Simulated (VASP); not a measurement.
# CaCu2Si2 (I4/mmm) in VASP: further runs

Runs on CaCu2Si2. Level: PBEsol. Tasks: single point.

Everything below comes from runs of VASP 6.6.1. Logs are shortened: lines on timing, memory, paths and dates and some standing lists are left out, and cuts for length are marked.

## Step 1: The cell of the first run

It takes space group I4/mmm (No. 139, tetragonal). The conventional cell has a = 3.983 Å, b = 3.983 Å, c = 10.012 Å, α = 90.00°, β = 90.00°, γ = 90.00°. Within 4.0 Å of Ca (site symmetry 4/mmm) lie 10 Si at 3.06 to 3.80 Å and 8 Cu at 3.20 Å and 4 Ca at 3.98 Å. Within 3.1 Å of Si (site symmetry 4mm) lie 4 Cu at 2.38 Å and 1 Si at 2.41 Å and 4 Ca at 3.06 Å. Within 3.2 Å of Cu (site symmetry -4m2) lie 4 Si at 2.38 Å and 4 Cu at 2.82 Å and 4 Ca at 3.20 Å.

## Step 2: Single point, PBEsol (uniaxial strain along c: +2.0 %)

The input, INCAR:

```
PREC = Accurate
ENCUT = 520
EDIFF = 1E-7
ISMEAR = 0
SIGMA = 0.1
LREAL = False
LASPH = True
NELM = 80
ALGO = Fast
ISIF = 2
LWAVE = False
LCHARG = False
GGA = PS
NBANDS = 51
```

The input, KPOINTS:

```
Automatic mesh
0
Gamma
  10 10 4
```

The input, POSCAR:

```
CaCu2Si2
1.0
    3.9834297473      0.0000000000      0.0000000000
    0.0000000000      3.9834297473      0.0000000000
    0.0000000000      0.0000000000     10.0122095623
Ca Si Cu
2 4 4
Direct
    0.0000000000      0.0000000000      0.0000000000
    0.5000000000      0.5000000000      0.5000000000
    0.0000000000      0.0000000000      0.3796336047
    0.5000000000      0.5000000000      0.1203663953
    0.5000000000      0.5000000000      0.8796336047
    0.0000000000      0.0000000000      0.6203663953
    0.0000000000      0.5000000000      0.2500000000
    0.5000000000      0.0000000000      0.2500000000
    0.5000000000      0.0000000000      0.7500000000
    0.0000000000      0.5000000000      0.7500000000
```

Potentials or basis: VASP PAW PBE potentials, release 64 (Ca_sv, Si, Cu).

On the command line:

```console
cat potpaw_PBE.64/Ca_sv/POTCAR potpaw_PBE.64/Si/POTCAR potpaw_PBE.64/Cu/POTCAR > POTCAR
mpirun -np 1 vasp_std > vasp.out
```

OUTCAR:

```text
PREC = Accurate
   ENCUT = 520
   EDIFF = 1E-7
   ISMEAR = 0
   LREAL = False
   LASPH = True
   NELM = 80
   ISIF = 2
   GGA = PS

 ion  position               nearest neighbor table
   1  0.000  0.000  0.000-   4 3.06   5 3.06   4 3.06   5 3.06   4 3.06   5 3.06   4 3.06   5 3.06

   2  0.500  0.500  0.500-   3 3.06   6 3.06   3 3.06   6 3.06   3 3.06   6 3.06   3 3.06   6 3.06

   3  0.000  0.000  0.380-   7 2.38   8 2.38   7 2.38   8 2.38   6 2.41   2 3.06   2 3.06   2 3.06
                             2 3.06
   4  0.500  0.500  0.120-   7 2.38   8 2.38   8 2.38   7 2.38   5 2.41   1 3.06   1 3.06   1 3.06
                             1 3.06
   5  0.500  0.500  0.880-   9 2.38  10 2.38   9 2.38  10 2.38   4 2.41   1 3.06   1 3.06   1 3.06
                             1 3.06
   6  0.000  0.000  0.620-   9 2.38  10 2.38  10 2.38   9 2.38   3 2.41   2 3.06   2 3.06   2 3.06
                             2 3.06
   7  0.000  0.500  0.250-   3 2.38   4 2.38   3 2.38   4 2.38
   8  0.500  0.000  0.250-   3 2.38   4 2.38   4 2.38   3 2.38
   9  0.500  0.000  0.750-   5 2.38   6 2.38   5 2.38   6 2.38
  10  0.000  0.500  0.750-   5 2.38   6 2.38   6 2.38   5 2.38

  LATTYP: Found a simple tetragonal cell.
 ALAT       =     3.9834297473
 C/A-ratio  =     2.5134645764

  Lattice vectors:

 A1 = (   3.9834297473,   0.0000000000,   0.0000000000)
 A2 = (   0.0000000000,   3.9834297473,   0.0000000000)
 A3 = (   0.0000000000,   0.0000000000,  10.0122095623)

Analysis of symmetry for initial positions (statically):
=====================================================================
 Subroutine PRICEL returns following result:

  LATTYP: Found a body centered tetragonal cell.
 ALAT       =     3.9834297473
 C/A-ratio  =     2.5134645764

  Lattice vectors:

 A1 = (  -1.9917148737,   1.9917148737,   5.0061047812)
 A2 = (   1.9917148737,  -1.9917148737,   5.0061047812)
 A3 = (   1.9917148737,   1.9917148737,  -5.0061047812)

   2 primitive cells build up your supercell.

 Routine SETGRP: Setting up the symmetry group for a
 simple tetragonal supercell.

 Subroutine GETGRP returns: Found 16 space group operations
 (whereof 16 operations were pure point group operations)
 out of a pool of 16 trial point group operations.

The static configuration has the point symmetry D_4h.

Analysis of symmetry for dynamics (positions and initial velocities):
=====================================================================
 Subroutine PRICEL returns following result:
[... 135 lines left out ...]
   TEBEG  =    0.0;   TEEND  =   0.0 temperature during run
   PSTRESS=    0.0 pullay stress
   NELECT =      80.0000    total number of electrons
   NUPDOWN=      -1.0000    fix difference up-down
   EMIN   =  10.00;   EMAX   =-10.00  energy-range for DOS
   EFERMI =   0.00;   METHOD = LEGACY
   ISMEAR =     0;   SIGMA  =   0.10  broadening in eV -4-tet -1-fermi 0-gaus
   EFERMI_NEDOS =   21; number of points for ismear=-14 and -15
   IALGO  =     68    algorithm
   IMIX   =      4    mixing-type and parameters
     AMIX     =   0.40;   BMIX     =  1.00
     AMIX_MAG =   1.60;   BMIX_MAG =  1.00
  volume/ion in A,a.u.               =      15.89       107.21
  Fermi-wavevector in a.u.,A,eV,Ry     =   1.302437  2.461249 23.080138  1.696342
  Thomas-Fermi vector in A             =   2.433505
   LORBIT       =      0    0 simple, 1 ext, 2 COOP (PROOUT), +10 PAW based schemes
   GGA     = PS    functional components
   LHFCALC =     F    Hartree Fock is set to
   AEXX    =    0.0000 exact exchange contribution
   IVDW    =     0    specifies the selected vdW correction
   LEPSILON=     F    determine dielectric tensor
   LRPA    =     F    only Hartree local field effects (RPA)
 non-spin polarized calculation
 RMM-DIIS sequential band-by-band and
 Gauss-broadening in eV      SIGMA  =   0.10
  energy-cutoff  :      520.00
  volume of cell :      158.87
 maximum number of plane-waves:      4328
 NGX is ok and might be reduce to    30
   NGX = 15   NGY = 15   NGZ = 37

 number of electron      80.0000080 magnetization

 Free energy of the ion-electron system (eV)
  ---------------------------------------------------
  ext. energy  EPLUGINS =         0.00000000
  ---------------------------------------------------
  free energy    TOTEN  =       -48.94855165 eV

  energy without entropy =      -48.93488369  energy(sigma->0) =      -48.94171767

 E-fermi :   6.6883     XC(G=0): -11.0986

 val. band max:        6.6862208481   @ k =   0.1000   0.0000   0.0000
 cond. band min:       6.7067106030   @ k =   0.0000   0.0000   0.0000
 fundamental gap:      0.0204897549
 Fermi energy:         6.6882810412

 k-point     1 :       0.0000    0.0000    0.0000
  band No.  band energies     occupation
      1     -33.2418      2.00000
      2     -33.2416      2.00000
      3     -14.4231      2.00000
      4     -14.4123      2.00000
      5     -14.3771      2.00000
      6     -14.3771      2.00000
[... 1285 lines left out ...]
     50      11.4724      0.00000
     51      11.5463      0.00000

 [... further k-points ...]

------------------------ aborting loop because EDIFF is reached ----------------------------------------

  FORCE on cell =-STRESS in cart. coord.  units (eV):
  Direction    XX          YY          ZZ          XY          YZ          ZX
  --------------------------------------------------------------------------------------
  -------------------------------------------------------------------------------------
  Total        0.5306061      0.5306061     -3.2227292      0.0000000     -0.0000000      0.0000000
  in kB        5.3510450      5.3510450    -32.5005073      0.0000000     -0.0000000      0.0000000
  external PRESSURE =      -7.2661391 kB  Pullay stress =       0.0000000 kB

 VOLUME and BASIS-vectors are now :
 -----------------------------------------------------------------------------
  energy-cutoff  :      520.00
  volume of cell :      158.87
      direct lattice vectors                 reciprocal lattice vectors
     3.983429747  0.000000000  0.000000000     0.251039949  0.000000000  0.000000000
     0.000000000  3.983429747  0.000000000     0.000000000  0.251039949  0.000000000
     0.000000000  0.000000000 10.012209562     0.000000000  0.000000000  0.099878053

 POSITION                                       TOTAL-FORCE (eV/Angst)
 -----------------------------------------------------------------------------------
      0.00000      0.00000      0.00000        -0.000000      0.000000      0.000000
      1.99171      1.99171      5.00610        -0.000000     -0.000000      0.000000
      0.00000      0.00000      3.80097        -0.000000     -0.000000      0.176863
      1.99171      1.99171      1.20513         0.000000     -0.000000     -0.176863
      1.99171      1.99171      8.80708        -0.000000      0.000000      0.176863
      0.00000      0.00000      6.21124         0.000000      0.000000     -0.176863
      0.00000      1.99171      2.50305         0.000000      0.000000      0.000000
      1.99171      0.00000      2.50305         0.000000      0.000000      0.000000
      1.99171      0.00000      7.50916         0.000000      0.000000      0.000000
      0.00000      1.99171      7.50916        -0.000000      0.000000      0.000000
 -----------------------------------------------------------------------------------
    total drift:                                0.000000      0.000000      0.000000

  FREE ENERGIE OF THE ION-ELECTRON SYSTEM (eV)
  ---------------------------------------------------
  free  energy   TOTEN  =       -48.9485516479 eV

  energy  without entropy=      -48.9348836866  energy(sigma->0) =      -48.94171767
```

OSZICAR:

```text
N       E                     dE             d eps       ncg     rms          rms(c)
DAV:   1     0.758929695303E+03    0.75893E+03   -0.33905E+04  6426   0.193E+03
DAV:   2     0.252000527759E+02   -0.73373E+03   -0.70979E+03  6432   0.453E+02
DAV:   3    -0.531783504459E+02   -0.78378E+02   -0.72461E+02  7838   0.171E+02
[... 31 lines left out ...]
RMM:  35    -0.489485511761E+02   -0.31172E-06   -0.22101E-06  8220   0.515E-03    0.324E-04
RMM:  36    -0.489485513263E+02   -0.15015E-06   -0.17284E-06  8129   0.502E-03    0.190E-04
RMM:  37    -0.489485514745E+02   -0.14826E-06   -0.13961E-06  7748   0.461E-03    0.928E-05
RMM:  38    -0.489485515759E+02   -0.10136E-06   -0.11764E-06  7715   0.443E-03    0.969E-05
RMM:  39    -0.489485516479E+02   -0.72037E-07   -0.95243E-07  7339   0.429E-03
   1 F= -.48948552E+02 E0= -.48941718E+02  d E =-.136680E-01
```

Run time: 11 min. Hardware: 1 thread of AMD EPYC 9R45 (Zen 5), shared host; peak memory 0.52 GiB.

What came out:

```yaml
Free_energy: -48.9486 eV
Pressure: -0.7 GPa
Largest_force: 0.177 eV/Å
Band_gap_on_the_k_mesh: zero (bands 40 and 41 overlap by 2.59 eV)
```

Forces on the atoms (eV/Å):
```
Ca   0.000  0.000  0.000
Ca   0.000  0.000  0.000
Si   0.000  0.000  0.177
Si   0.000  0.000 -0.177
Si   0.000  0.000  0.177
Si   0.000  0.000 -0.177
Cu   0.000  0.000  0.000
Cu   0.000  0.000  0.000
Cu   0.000  0.000  0.000
Cu   0.000  0.000  0.000
```

Levels at points of the mesh, in eV from the Fermi level:
| k point | band 36 | band 37 | band 38 | band 39 | band 40 | band 41 | band 42 | band 43 | band 44 | band 45 |
| --- | --- | --- | --- | --- | --- | --- | --- | --- | --- | --- |
| (0.00, 0.00, 0.00) | -1.16 | -1.16 | 0.02 | 0.53 | 0.66 | 1.11 | 1.11 | 2.59 | 2.77 | 2.77 |
| (0.50, 0.00, 0.00) | -1.37 | -1.22 | -1.22 | -0.33 | -0.33 | 1.64 | 1.64 | 2.89 | 2.89 | 3.11 |
| (0.50, 0.50, 0.00) | -2.38 | -2.08 | -2.08 | -1.90 | -1.90 | -1.19 | -1.19 | 2.36 | 2.36 | 3.19 |
| (0.00, 0.00, 0.50) | -1.34 | -1.34 | -1.34 | 0.58 | 0.58 | 1.81 | 1.81 | 1.81 | 1.81 | 2.93 |
| (0.50, 0.00, 0.50) | -2.37 | -0.36 | -0.36 | 0.52 | 0.52 | 1.41 | 1.41 | 1.85 | 1.85 | 3.23 |
| (0.50, 0.50, 0.50) | -2.16 | -2.16 | -2.16 | -1.67 | -1.67 | -1.67 | -1.67 | 1.70 | 1.70 | 4.34 |

Caveat: the cell differs from its parent crystal (uniaxial strain along c: +2.0 %); the PAW data sets were made with another functional, which shifts forces and pressure a little.

## Step 3: Single point, PBEsol (uniaxial strain along c: +4.0 %, then relaxed in part)

The input, INCAR:

```
SYSTEM = CaCu2Si2
  ALGO = Fast
  EDIFF = 1E-6
  ENCUT = 520
  GGA = PS
  ISIF = 2
  ISMEAR = 0
  LASPH = .True.
  LCHARG = .False.
  LREAL = .False.
  LWAVE = .False.
  NBANDS = 51
  NELM = 100
  PREC = Accurate
  SIGMA = 0.1
```

The input, KPOINTS:

```
k-points
0
Gamma
  10 10 4
  0 0 0
```

The input, POSCAR:

```
CaCu2Si2
1.0
    3.9539210957      0.0000000000      0.0000000000
    0.0000000000      3.9539210957      0.0000000000
    0.0000000000      0.0000000000     10.2085273969
Ca Si Cu
2 4 4
Direct
    0.0000000000      0.0000000000      0.0000000000
    0.5000000000      0.5000000000      0.5000000000
    0.0000000000      0.0000000000      0.3818870593
    0.5000000000      0.5000000000      0.1181129407
    0.5000000000      0.5000000000      0.8818870593
    0.0000000000      0.0000000000      0.6181129407
    0.0000000000      0.5000000000      0.2500000000
    0.5000000000      0.0000000000      0.2500000000
    0.5000000000      0.0000000000      0.7500000000
    0.0000000000      0.5000000000      0.7500000000
```

Potentials or basis: VASP PAW PBE potentials, release 64 (Ca_sv, Si, Cu).

On the command line:

```console
cat potpaw_PBE.64/Ca_sv/POTCAR potpaw_PBE.64/Si/POTCAR potpaw_PBE.64/Cu/POTCAR > POTCAR
mpirun -np 1 vasp_std > vasp.out
```

Run time: 9.2 min. Hardware: 1 thread of AMD EPYC 9R45 (Zen 5), shared host; peak memory 0.52 GiB.

It converged, with:

| Item | Value |
| --- | --- |
| Free energy | -48.8682 eV |
| Pressure | -1.5 GPa |
| Largest force | 0.040 eV/Å |
| Band gap on the k mesh | zero (bands 40 and 41 overlap by 2.62 eV) |

Forces on the atoms (eV/Å):
```
Ca   0.000  0.000  0.000
Ca   0.000  0.000  0.000
Si   0.000  0.000  0.040
Si   0.000  0.000 -0.040
Si   0.000  0.000  0.040
Si   0.000  0.000 -0.040
Cu   0.000  0.000  0.000
Cu   0.000  0.000  0.000
Cu   0.000  0.000  0.000
Cu   0.000  0.000  0.000
```

Stress tensor (GPa, compression positive):
```
 0.45  0.00  0.00
 0.00  0.45  0.00
 0.00  0.00 -5.34
```

Levels at points of the mesh, in eV from the Fermi level:
| k point | band 37 | band 38 | band 39 | band 40 | band 41 | band 42 | band 43 | band 44 |
| --- | --- | --- | --- | --- | --- | --- | --- | --- |
| (0.00, 0.00, 0.00) | -0.96 | -0.23 | 0.66 | 0.71 | 1.16 | 1.16 | 2.74 | 2.74 |
| (0.50, 0.00, 0.00) | -1.26 | -1.26 | -0.26 | -0.26 | 1.84 | 1.84 | 2.85 | 2.85 |
| (0.50, 0.50, 0.00) | -1.95 | -1.95 | -1.75 | -1.75 | -1.25 | -1.25 | 2.27 | 2.27 |
| (0.00, 0.00, 0.50) | -1.14 | -1.14 | 0.68 | 0.68 | 1.83 | 1.83 | 1.83 | 1.83 |
| (0.50, 0.00, 0.50) | -0.28 | -0.28 | 0.42 | 0.42 | 1.31 | 1.31 | 2.03 | 2.03 |
| (0.50, 0.50, 0.50) | -2.08 | -2.08 | -1.62 | -1.62 | -1.62 | -1.62 | 1.64 | 1.64 |

Caveat: the cell differs from its parent crystal (uniaxial strain along c: +4.0 %, then relaxed in part); the stress differs along the axes, from -5 to 0 GPa; the PAW data sets were made with another functional, which shifts forces and pressure a little.

The gap in the log of VASP goes by the Fermi energy; the results here count the filled bands.